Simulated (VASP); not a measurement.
# A VASP study of VN (Uakitite) (rev-vdW-DF2 + U): structure first, properties next

What structure does VN (Uakitite) take at this level, and what are its properties? The steps: magnetic order: ferromagnetic, magnetic order: antiferromagnetic, q = (0, 0, 1/2), magnetic order: antiferromagnetic, q = (1/2, 1/2, 0), the orders side by side, relaxing cell and atoms (rev-vdW-DF2 + U), second relaxation, single point with fields (rev-vdW-DF2 + U), band structure (rev-vdW-DF2 + U), density of states (rev-vdW-DF2 + U), vibrations at Γ (rev-vdW-DF2 + U) and bands along the symmetry lines (rev-vdW-DF2 + U), changed input. The start is a cell from a database of measured crystal structures.

Method: rev-vdW-DF2, DFT+U (V d 3 eV), spin-polarised from a ferromagnetic start (one magnetic atom a cell); plane waves and PAW (V_sv, N), in the first sound run; inputs show where later runs differ, in VASP 6.6.1.

## (1) The structure

It takes space group Fm-3m (No. 225, cubic). Conventional cell: a = 4.128 Å, b = 4.128 Å, c = 4.128 Å, α = 90.00°, β = 90.00°, γ = 90.00°. Nearest to V lie 6 N at 2.06 Å. Nearest to N lie 6 V at 2.06 Å. Farther neighbours and most contacts between anions are not listed.

Structure file:

```cif
data_structure
_symmetry_space_group_name_H-M 'P 1'
_symmetry_Int_Tables_number 1
_cell_length_a 2.9189
_cell_length_b 2.9189
_cell_length_c 2.9189
_cell_angle_alpha 60.000
_cell_angle_beta 60.000
_cell_angle_gamma 60.000
_cell_volume 17.59
loop_
_atom_site_label
_atom_site_type_symbol
_atom_site_fract_x
_atom_site_fract_y
_atom_site_fract_z
_atom_site_occupancy
V1 V 0.00000 0.00000 0.00000 1
N2 N 0.50000 0.50000 0.50000 1
```

## (2) Magnetic order: ferromagnetic

The properties of a magnet depend on its order, so a few collinear patterns are compared first on the cell as listed, beginning with all moments parallel. rev-vdW-DF2 revises the exchange of vdW-DF2 for solids. LUSE_VDW switches on a nonlocal correlation term for dispersion. A Hubbard U penalises fractional filling of the localised shell, which semilocal functionals favour.

File INCAR:

```
SYSTEM = VN
PREC = Accurate
ENCUT = 520
EDIFF = 1E-06
NELM = 100
ISMEAR = 0
SIGMA = 0.05
LREAL = .FALSE.
ALGO = Normal
GGA = MK
AGGAC = 0
LUSE_VDW = .TRUE.
PARAM1 = 0.1234
PARAM2 = 0.711357
ZAB_VDW = -1.8867
LASPH = .TRUE.
NBANDS = 18
ISPIN = 2
MAGMOM = 2 0
LDAU = .TRUE.
LDAUTYPE = 2
LDAUL = 2 -1
LDAUU = 3 0
LDAUJ = 0 0
LDAUPRINT = 1
LMAXMIX = 4
LORBIT = 11
LWAVE = .FALSE.
LCHARG = .FALSE.
KPAR = 4
ISIF = 2
```

File POSCAR:

```
VN
1.0
    0.0000000000      2.0640000000      2.0640000000
    2.0640000000      0.0000000000      2.0640000000
    2.0640000000      2.0640000000      0.0000000000
V N
1 1
Direct
    0.0000000000      0.0000000000      0.0000000000
    0.5000000000      0.5000000000      0.5000000000
```

File KPOINTS:

```
Automatic mesh
0
Gamma
9 9 9
0 0 0
```

PAW data sets: V_sv and N (PBE family, release 64).

Run with:

```
> mpirun -np 4 vasp_std
```

The log of the run:

```text
[banner, memory and clock lines left out]
running    4 mpi-ranks, on    1 nodes
 distrk:  each k-point on    1 cores,    4 groups
 distr:  one band on    1 cores,    1 groups

 POSCAR found type information on POSCAR V N
 POSCAR found :  2 types and       2 ions
|                                                                             |
|               ----> ADVICE to this user running VASP <----                  |
|                                                                             |
|     You have switched on vdW-DFT.                                           |
|     This routine was written and supplied by Jiri Klimes. We recommend      |
|     that you carefully read and cite the following publications:            |
|       J. Klimes, D.R. Bowler, A. Michelides                                 |
|          J. Phys.: Cond Matt. 22 022201 (2010)                              |
|       J. Klimes, D.R. Bowler, A. Michelides                                 |
|          Phys. Rev. B. 83, 195131 (2011)                                    |
|     and references therein.                                                 |
|                                                                             |

|                                                                             |
|               ----> ADVICE to this user running VASP <----                  |
|                                                                             |
|     You enforced a specific xc type in the INCAR file but a different       |
|     [... a line on the potential file left out ...]
|     I HOPE YOU KNOW WHAT YOU ARE DOING!                                     |
|                                                                             |

 LDA part: xc-table for (Slater+PW92), standard interpolation
 POSCAR, INCAR and KPOINTS ok, starting setup
 FFT: planning ... GRIDC
 FFT: planning ... GRID_SOFT
 FFT: planning ... GRID
 WAVECAR not read
 entering main loop
       N       E                     dE             d eps       ncg     rms          rms(c)
DAV:   1     0.154374236504E+03    0.15437E+03   -0.93111E+03  2544   0.113E+03
DAV:   2    -0.123703860546E+02   -0.16674E+03   -0.15850E+03  2622   0.343E+02
DAV:   3    -0.177926385243E+02   -0.54223E+01   -0.53759E+01  2666   0.659E+01
DAV:   4    -0.178224674959E+02   -0.29829E-01   -0.29823E-01  2672   0.537E+00
DAV:   5    -0.178226293709E+02   -0.16187E-03   -0.16187E-03  2646   0.397E-01    0.300E+01
DAV:   6    -0.133506343638E+02    0.44720E+01   -0.16935E+01  3020   0.527E+01    0.982E+00
DAV:   7    -0.126708085148E+02    0.67983E+00   -0.52398E+00  2638   0.249E+01    0.915E+00
DAV:   8    -0.125697998185E+02    0.10101E+00   -0.45940E-01  2580   0.768E+00    0.252E+00
DAV:   9    -0.126146622690E+02   -0.44862E-01   -0.63176E-02  2562   0.189E+00    0.184E+00
DAV:  10    -0.126170160157E+02   -0.23537E-02   -0.60839E-03  2730   0.798E-01    0.134E+00
DAV:  11    -0.126189037096E+02   -0.18877E-02   -0.16147E-02  2594   0.165E+00    0.958E-01
DAV:  12    -0.126188770522E+02    0.26657E-04   -0.26810E-03  2616   0.606E-01    0.625E-01
DAV:  13    -0.126214044784E+02   -0.25274E-02   -0.69070E-03  2604   0.105E+00    0.309E-01
DAV:  14    -0.126225376646E+02   -0.11332E-02   -0.60700E-04  2598   0.217E-01    0.272E-01
DAV:  15    -0.126232983710E+02   -0.76071E-03   -0.56263E-04  2568   0.276E-01    0.747E-02
DAV:  16    -0.126233242509E+02   -0.25880E-04   -0.47313E-05  2606   0.641E-02    0.464E-02
DAV:  17    -0.126230970815E+02    0.22717E-03   -0.19425E-04  2572   0.162E-01    0.131E-01
DAV:  18    -0.126233045866E+02   -0.20751E-03   -0.22158E-04  2562   0.165E-01    0.414E-02
DAV:  19    -0.126233233239E+02   -0.18737E-04   -0.14636E-05  2546   0.470E-02    0.486E-03
DAV:  20    -0.126233235210E+02   -0.19708E-06   -0.28085E-07  1330   0.433E-03
   1 F= -.12623324E+02 E0= -.12621670E+02  d E =-.330655E-02  mag=     1.6537
```

The job ended after 29 s (4 MPI ranks of Intel Xeon 6975P-C (Granite Rapids), shared host; peak memory 1.1 GiB).

The logs omit lines about the potential files and the build; timing stands in the text.

Parts of OUTCAR (step 2):

```text
ion  position               nearest neighbor table
   1  0.000  0.000  0.000-   2 2.06   2 2.06   2 2.06   2 2.06   2 2.06   2 2.06
   2  0.500  0.500  0.500-   1 2.06   1 2.06   1 2.06   1 2.06   1 2.06   1 2.06

  LATTYP: Found a face centered cubic cell.
 ALAT       =     4.1280000000

 Subroutine GETGRP returns: Found 48 space group operations
 (whereof 48 operations were pure point group operations)

The static configuration has the point symmetry O_h .

 Found     35 irreducible k-points:

   k-points           NKPTS =     35   k-points in BZ     NKDIM =     35   number of bands    NBANDS=     18

   dimension x,y,z NGX =    24 NGY =   24 NGZ =   24
   dimension x,y,z NGXF=    48 NGYF=   48 NGZF=   48

   ENCUT  =  520.0 eV  38.22 Ry    6.18 a.u.   5.43  5.43  5.43*2*pi/ulx,y,z

   NELECT =      18.0000    total number of electrons

 k-points in reciprocal lattice and weights: Automatic mesh
   0.00000000  0.00000000  0.00000000       0.001
   0.11111111  0.00000000  0.00000000       0.011
   0.22222222  0.00000000  0.00000000       0.011
   0.33333333  0.00000000  0.00000000       0.011
   0.44444444  0.00000000  0.00000000       0.011
   0.11111111  0.11111111  0.00000000       0.008
   0.22222222  0.11111111  0.00000000       0.033
   0.33333333  0.11111111  0.00000000       0.033
   0.44444444  0.11111111  0.00000000       0.033
[...]
-0.33333333  0.44444444  0.11111111       0.033
  -0.33333333  0.44444444  0.22222222       0.033

atom =   1  type =  1  l = 2

 onsite density matrix

spin component  1

  0.5915 -0.0000  0.0000 -0.0000  0.0000
 -0.0000  0.5915  0.0000 -0.0000 -0.0000
  0.0000  0.0000  0.3036 -0.0000  0.0000
 -0.0000 -0.0000 -0.0000  0.5915 -0.0000
  0.0000 -0.0000  0.0000 -0.0000  0.3036

spin component  2

  0.1097  0.0000  0.0000 -0.0000  0.0000
  0.0000  0.1097  0.0000 -0.0000 -0.0000
  0.0000  0.0000  0.2217 -0.0000  0.0000
 -0.0000 -0.0000 -0.0000  0.1097 -0.0000
  0.0000 -0.0000  0.0000 -0.0000  0.2217

 occupancies and eigenvectors

  o =  0.1097  v =  0.0000  0.0000  0.0000  0.0000  0.0000  0.0000  0.9960 -0.0000  0.0896 -0.0000      0.0000  0.0000  0.0000  0.0000  0.0000  0.0000  0.0000  0.0000  0.0000  0.0000
  o =  0.1097  v =  0.0000  0.0000  0.0000  0.0000  0.0000  0.0000 -0.0896  0.0000  0.9960 -0.0000      0.0000  0.0000  0.0000  0.0000  0.0000  0.0000  0.0000  0.0000  0.0000  0.0000
  o =  0.1097  v =  0.0000  0.0000  0.0000  0.0000  0.0000  1.0000  0.0000  0.0000  0.0000  0.0000      0.0000  0.0000  0.0000  0.0000  0.0000  0.0000  0.0000  0.0000  0.0000  0.0000
  o =  0.2217  v =  0.0000  0.0000  0.0000  0.0000  0.0000  0.0000 -0.0000  0.0137 -0.0000 -0.9999      0.0000  0.0000  0.0000  0.0000  0.0000  0.0000  0.0000  0.0000  0.0000  0.0000
  o =  0.2217  v =  0.0000  0.0000  0.0000  0.0000  0.0000  0.0000  0.0000  0.9999 -0.0000  0.0137      0.0000  0.0000  0.0000  0.0000  0.0000  0.0000  0.0000  0.0000  0.0000  0.0000
  o =  0.3036  v =  0.0000 -0.0000 -0.0105  0.0000  0.9999  0.0000  0.0000  0.0000  0.0000  0.0000      0.0000  0.0000  0.0000  0.0000  0.0000  0.0000  0.0000  0.0000  0.0000  0.0000
  o =  0.3036  v =  0.0000  0.0000  0.9999  0.0000  0.0105  0.0000  0.0000  0.0000  0.0000  0.0000      0.0000  0.0000  0.0000  0.0000  0.0000  0.0000  0.0000  0.0000  0.0000  0.0000
  o =  0.5915  v =  0.0000 -0.8776  0.0000 -0.4794 -0.0000  0.0000  0.0000  0.0000  0.0000  0.0000      0.0000  0.0000  0.0000  0.0000  0.0000  0.0000  0.0000  0.0000  0.0000  0.0000
  o =  0.5915  v =  1.0000  0.0000  0.0000  0.0000  0.0000  0.0000  0.0000  0.0000  0.0000  0.0000      0.0000  0.0000  0.0000  0.0000  0.0000  0.0000  0.0000  0.0000  0.0000  0.0000
  o =  0.5915  v =  0.0000 -0.4794  0.0000  0.8776 -0.0000  0.0000  0.0000  0.0000  0.0000  0.0000      0.0000  0.0000  0.0000  0.0000  0.0000  0.0000  0.0000  0.0000  0.0000  0.0000

 average (electrostatic) potential at core
       1 -69.4734       2 -57.8614

 E-fermi :  11.6993

 spin component 1
 k-point     1 :       0.0000    0.0000    0.0000
  band No.  band energies     occupation
    ...
      9       9.7857      1.00000
     10       9.7857      1.00000
     11       9.7857      1.00000
     12      11.5170      1.00000
     13      11.5171      1.00000
     14      17.6775      0.00000
     15      25.6268      0.00000
     16      31.1678      0.00000
     17      31.1678      0.00000
     18      31.1679      0.00000

 k-point     2 :       0.1111    0.0000    0.0000
  band No.  band energies     occupation
    ...
      7       8.5609      1.00000
      8       8.5609      1.00000
      9       9.8105      1.00000
     10       9.8106      1.00000
     11      10.4495      1.00000
     12      12.6456      0.00000
     13      12.6457      0.00000
     14      18.3030      0.00000
     15      25.4198      0.00000
     16      30.8692      0.00000
    ...

 k-point     3 :       0.2222    0.0000    0.0000
  band No.  band energies     occupation
    ...
      7       7.3328      1.00000
      8       7.3328      1.00000
      9      10.3042      1.00000
     10      10.3042      1.00000
     11      11.0186      1.00000
     12      14.3685      0.00000
     13      14.3686      0.00000
     14      19.3497      0.00000
     15      24.6738      0.00000
     16      29.6194      0.00000
    ...

 k-point     4 :       0.3333    0.0000    0.0000
  band No.  band energies     occupation
    ...
      7       6.4195      1.00000
      8       6.4195      1.00000
      9      10.9437      1.00000
     10      10.9438      1.00000
     11      11.6897      0.60769
     12      15.8936      0.00000
     13      15.8937      0.00000
     14      19.1375      0.00000
     15      24.7598      0.00000
     16      27.7653      0.00000
    ...

 k-point     5 :       0.4444    0.0000    0.0000
  band No.  band energies     occupation
    ...
      6       2.9540      1.00000
      7       5.9436      1.00000
      8       5.9436      1.00000
      9      11.4067      1.00000
     10      11.4067      1.00000
     11      12.3547      0.00000
     12      16.8335      0.00000
     13      16.8336      0.00000
     14      18.0803      0.00000
     15      25.6208      0.00000
    ...

 k-point     6 :       0.1111    0.1111    0.0000
  band No.  band energies     occupation
    ...
      8       8.5349      1.00000
      9       9.0518      1.00000
     10      10.8595      1.00000
     11      10.8595      1.00000
     12      11.6242      0.98324
     13      13.2531      0.00000
     14      18.6052      0.00000
     15      25.4931      0.00000
     16      30.3832      0.00000
     17      30.3832      0.00000
    ...

Total vdW correction in eV:      2.4823388

  Total        1.9844296      1.9844296      1.9844296     -0.0000000     -0.0000000      0.0000000
  in kB      180.7953242    180.7953242    180.7953242     -0.0000000     -0.0000000      0.0000000
  external PRESSURE =     180.7953242 kB  Pullay stress =       0.0000000 kB

  energy-cutoff  :      520.00
  volume of cell :       17.59
      direct lattice vectors                 reciprocal lattice vectors
     0.000000000  2.064000000  2.064000000    -0.242248062  0.242248062  0.242248062
     2.064000000  0.000000000  2.064000000     0.242248062 -0.242248062  0.242248062
     2.064000000  2.064000000  0.000000000     0.242248062  0.242248062 -0.242248062

 POSITION                                       TOTAL-FORCE (eV/Angst)
 -----------------------------------------------------------------------------------
      0.00000      0.00000      0.00000         0.000000      0.000000      0.000000
      2.06400      2.06400      2.06400        -0.000000     -0.000000     -0.000000
 -----------------------------------------------------------------------------------
    total drift:                                0.000000     -0.000000     -0.000000

  FREE ENERGIE OF THE ION-ELECTRON SYSTEM (eV)
  ---------------------------------------------------
  free  energy   TOTEN  =       -12.6233235210 eV

  energy  without entropy=      -12.6200169727  energy(sigma->0) =      -12.62167025

Total vdW correction in eV:      2.4823231

 total charge
# of ion       s       p       d       tot
------------------------------------------
    1        2.244   6.286   3.120  11.649
    2        1.242   2.553   0.000   3.795
--------------------------------------------------
tot          3.485   8.839   3.120  15.444

 magnetization (x)
# of ion       s       p       d       tot
------------------------------------------
    1        0.008   0.005   1.604   1.617
    2       -0.007  -0.058   0.000  -0.065
--------------------------------------------------
tot          0.001  -0.053   1.604   1.552

[... 6 further parts left out ...]
```

The k-mesh is coarse for a metal. The PAW data sets were made with PBE, which is usual practice but a small mismatch for other functionals. At this level the cell is under a pressure of 18.1 GPa, so at these settings it is away from equilibrium.

This step gave:

```
SCF cycles                                        : 20
electrons                                         : 18
bands                                             : 18
irreducible k-points                              : 35
symmetry operations                               : 48
free energy (TOTEN)                               : -12.62 eV
energy at zero smearing                           : -12.62 eV
Fermi energy                                      : 11.70 eV
pressure                                          : 18.08 GPa
moment of the cell, from the last line of the log : 1.654 μB
metallic                                          : yes
```

Spin moment in the PAW sphere by atom:

| atom | spin moment in the PAW sphere (μB) |
| --- | --- |
| V1 | 1.62 |
| N2 | -0.07 |

The run ends ferromagnetic with a largest moment of 1.62 μB, and the mesh shows no gap.

(Continued in part 2 of 10.)

[Lines on the potential files, build, host, timing and source positions are cut from VASP's logs without a mark.]

[Logs are printed without paths, hosts, clocks, repeated set-up lines and the standing remarks that a program may print on its own settings, such as how far it seeks lower states.]

[Hosts, paths, dates, database ids (printed as entryN), source tags and the programs' standing remarks are cut or masked in the printed files.]

[A measured line is paired with the nearest computed mode of its activity, which favours agreement.]

[In band tables of VASP the shares of atoms and orbitals are scaled to a sum of 1 inside the atoms' spheres.]
